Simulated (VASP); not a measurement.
# Rb2NaRhF6 (Fm-3m) in VASP: further runs, part 2 of 2

VASP 6.6.1. The steps go on from the part before.

## 5. Single point, r2SCAN

This run uses another cell than the first one, of 15.79 Å³/atom.

File POSCAR:

```
Rb2NaRhF6
1.0
    0.0000000000      4.2903605600      4.2903605600
    4.2903605600      0.0000000000      4.2903605600
    4.2903605600      4.2903605600      0.0000000000
Rb Na Rh F
2 1 1 6
Direct
    0.2500000000      0.2500000000      0.2500000000
    0.7500000000      0.7500000000      0.7500000000
    0.5000000000      0.5000000000      0.5000000000
    0.0000000000      0.0000000000      0.0000000000
    0.7674360838      0.2325639162      0.2325639162
    0.2325639162      0.7674360838      0.2325639162
    0.2325639162      0.7674360838      0.7674360838
    0.7674360838      0.2325639162      0.7674360838
    0.2325639162      0.2325639162      0.7674360838
    0.7674360838      0.7674360838      0.2325639162
```

File INCAR.step1:

```
  PREC = Accurate
  ENCUT = 520
  ISMEAR = -1
  SIGMA = 0.02
  LREAL = F
  LASPH = T
  NELM = 80
  NBANDS = 52
  GGA = PE
  ALGO = Normal
  EDIFF = 1E-4
  LWAVE = T
  LCHARG = F
```

File INCAR.step2:

```
  PREC = Accurate
  ENCUT = 520
  EDIFF = 1E-6
  ISMEAR = -1
  SIGMA = 0.02
  LREAL = F
  LASPH = T
  NELM = 80
  ALGO = Normal
  ISIF = 2
  LWAVE = F
  LCHARG = T
  METAGGA = R2SCAN
  LMIXTAU = T
  LELF = T
  LVHAR = T
  NBANDS = 52
  ISTART = 1
```

File KPOINTS:

```
Automatic mesh
0
Gamma
  6 6 6
```

Potentials or basis: VASP PAW PBE potentials, release 64 (Rb_sv, Na_pv, Rh_pv, F).

The run is started by

```
cat potpaw_PBE.64/Rb_sv/POTCAR potpaw_PBE.64/Na_pv/POTCAR potpaw_PBE.64/Rh_pv/POTCAR potpaw_PBE.64/F/POTCAR > POTCAR
cp INCAR.step1 INCAR
mpirun -np 1 vasp_std > vasp.out
cp INCAR.step2 INCAR
mpirun -np 1 vasp_std > vasp.out
```

OUTCAR:

```text
PREC = Accurate
   ENCUT = 520
   EDIFF = 1E-6
   ISMEAR = -1
   LREAL = F
   LASPH = T
   NELM = 80
   ISIF = 2
   METAGGA = R2SCAN
   ISTART = 1

 ion  position               nearest neighbor table
   1  0.250  0.250  0.250-   5 3.04   8 3.04  10 3.04   6 3.04   7 3.04  10 3.04   7 3.04   8 3.04
                             9 3.04   5 3.04   6 3.04   9 3.04   3 3.72   4 3.72   4 3.72   4 3.72
   2  0.750  0.750  0.750-   7 3.04   8 3.04  10 3.04   5 3.04   6 3.04  10 3.04   5 3.04   8 3.04
                             9 3.04   6 3.04   7 3.04   9 3.04   4 3.72   3 3.72   3 3.72   4 3.72
   3  0.500  0.500  0.500-   5 2.29   6 2.29   7 2.29   8 2.29   9 2.29  10 2.29   1 3.72   1 3.72
                             1 3.72   2 3.72   1 3.72   2 3.72   2 3.72   2 3.72
   4  0.000  0.000  0.000-   5 2.00   6 2.00   7 2.00   8 2.00   9 2.00  10 2.00   2 3.72   2 3.72
                             1 3.72   2 3.72   2 3.72   1 3.72   1 3.72   1 3.72
   5  0.767  0.233  0.233-   4 2.00   3 2.29   1 3.04   2 3.04   2 3.04   1 3.04
   6  0.233  0.767  0.233-   4 2.00   3 2.29   1 3.04   2 3.04   2 3.04   1 3.04
   7  0.233  0.767  0.767-   4 2.00   3 2.29   2 3.04   2 3.04   1 3.04   1 3.04
   8  0.767  0.233  0.767-   4 2.00   3 2.29   2 3.04   2 3.04   1 3.04   1 3.04
[... 1079 lines left out ...]

------------------------ aborting loop because EDIFF is reached ----------------------------------------

  FORCE on cell =-STRESS in cart. coord.  units (eV):
  Direction    XX          YY          ZZ          XY          YZ          ZX
  --------------------------------------------------------------------------------------
  -------------------------------------------------------------------------------------
  Total       -1.6304222     -1.6304222     -1.6304222      0.0000000      0.0000000      0.0000000
  in kB      -16.5386213    -16.5386213    -16.5386213      0.0000000      0.0000000      0.0000000
  external PRESSURE =     -16.5386213 kB  Pullay stress =       0.0000000 kB

 VOLUME and BASIS-vectors are now :
 -----------------------------------------------------------------------------
  energy-cutoff  :      520.00
  volume of cell :      157.95
      direct lattice vectors                 reciprocal lattice vectors
     0.000000000  4.290360560  4.290360560    -0.116540322  0.116540322  0.116540322
     4.290360560  0.000000000  4.290360560     0.116540322 -0.116540322  0.116540322
     4.290360560  4.290360560  0.000000000     0.116540322  0.116540322 -0.116540322

 POSITION                                       TOTAL-FORCE (eV/Angst)
 -----------------------------------------------------------------------------------
      2.14518      2.14518      2.14518        -0.000000      0.000000      0.000000
      6.43554      6.43554      6.43554        -0.000000      0.000000      0.000000
      4.29036      4.29036      4.29036         0.000000      0.000000      0.000000
      0.00000      0.00000      0.00000         0.000000      0.000000      0.000000
      1.99557      4.29036      4.29036         0.094141      0.000000      0.000000
      4.29036      1.99557      4.29036         0.000000      0.094141      0.000000
      6.58516      4.29036      4.29036        -0.094141      0.000000      0.000000
      4.29036      6.58516      4.29036         0.000000     -0.094141      0.000000
      4.29036      4.29036      1.99557         0.000000      0.000000      0.094141
      4.29036      4.29036      6.58516         0.000000      0.000000     -0.094141
 -----------------------------------------------------------------------------------
    total drift:                                0.000000      0.000000      0.000000

  FREE ENERGIE OF THE ION-ELECTRON SYSTEM (eV)
  ---------------------------------------------------
  free  energy   TOTEN  =      -100.6525879875 eV

  energy  without entropy=     -100.6525879875  energy(sigma->0) =     -100.65258799
```

OUTCAR.step1:

```text
PREC = Accurate
   ENCUT = 520
   ISMEAR = -1
   LREAL = F
   LASPH = T
[... 1124 lines left out ...]
      6.58516      4.29036      4.29036        -0.214916      0.000000      0.000000
      4.29036      6.58516      4.29036        -0.000000     -0.214916      0.000000
      4.29036      4.29036      1.99557        -0.000000      0.000000      0.214916
      4.29036      4.29036      6.58516        -0.000000      0.000000     -0.214916
 -----------------------------------------------------------------------------------
    total drift:                                0.000000      0.000000      0.000000

  FREE ENERGIE OF THE ION-ELECTRON SYSTEM (eV)
  ---------------------------------------------------
  free  energy   TOTEN  =       -45.2188901232 eV

  energy  without entropy=      -45.2188901232  energy(sigma->0) =      -45.21889012
```

Run time: 4.6 min. Hardware: 1 thread of Intel Xeon 6975P-C (Granite Rapids), shared host; peak memory 0.43 GiB.

What came out:

```
Free energy            : -100.6526 eV
Pressure               : -1.7 GPa
Largest force          : 0.094 eV/Å
Band gap on the k mesh : 2.53 eV
```

Forces on the atoms (eV/Å):
```
Rb   0.000  0.000  0.000
Rb   0.000  0.000  0.000
Na   0.000  0.000  0.000
Rh   0.000  0.000  0.000
F    0.094  0.000  0.000
F    0.000  0.094  0.000
F   -0.094  0.000  0.000
F    0.000 -0.094  0.000
F    0.000  0.000  0.094
F    0.000  0.000 -0.094
```

Caveat: the PAW data sets were made with another functional, which shifts forces and pressure a little. A k mesh can miss the band edges.

## 6. Overview

| cell | gap on the mesh (eV) | pressure (GPa) | largest force (eV/Å) |
| --- | --- | --- | --- |
| a = 5.989 Å, angles 60.0°, 10 atoms, atomic positions A | 2.57 | 0.1 | 0.09 |
| a = 6.028 Å, angles 60.0°, 10 atoms, atomic positions B | 2.55 | -0.8 | 0.09 |
| a = 6.067 Å, angles 60.0°, 10 atoms, atomic positions C | 2.53 | -1.7 | 0.09 |

Alike in all rows: task single point; level r2SCAN; potentials or basis VASP PAW PBE potentials, release 64 (Rb_sv, Na_pv, Rh_pv, F); no spin polarisation; k mesh 6 × 6 × 6; cutoff (eV) 520; smearing fermi-dirac 0.02 eV.

Caveats: the PAW data sets were made with another functional, which shifts forces and pressure a little.

Absolute energies hang on the potentials; compare differences alone.
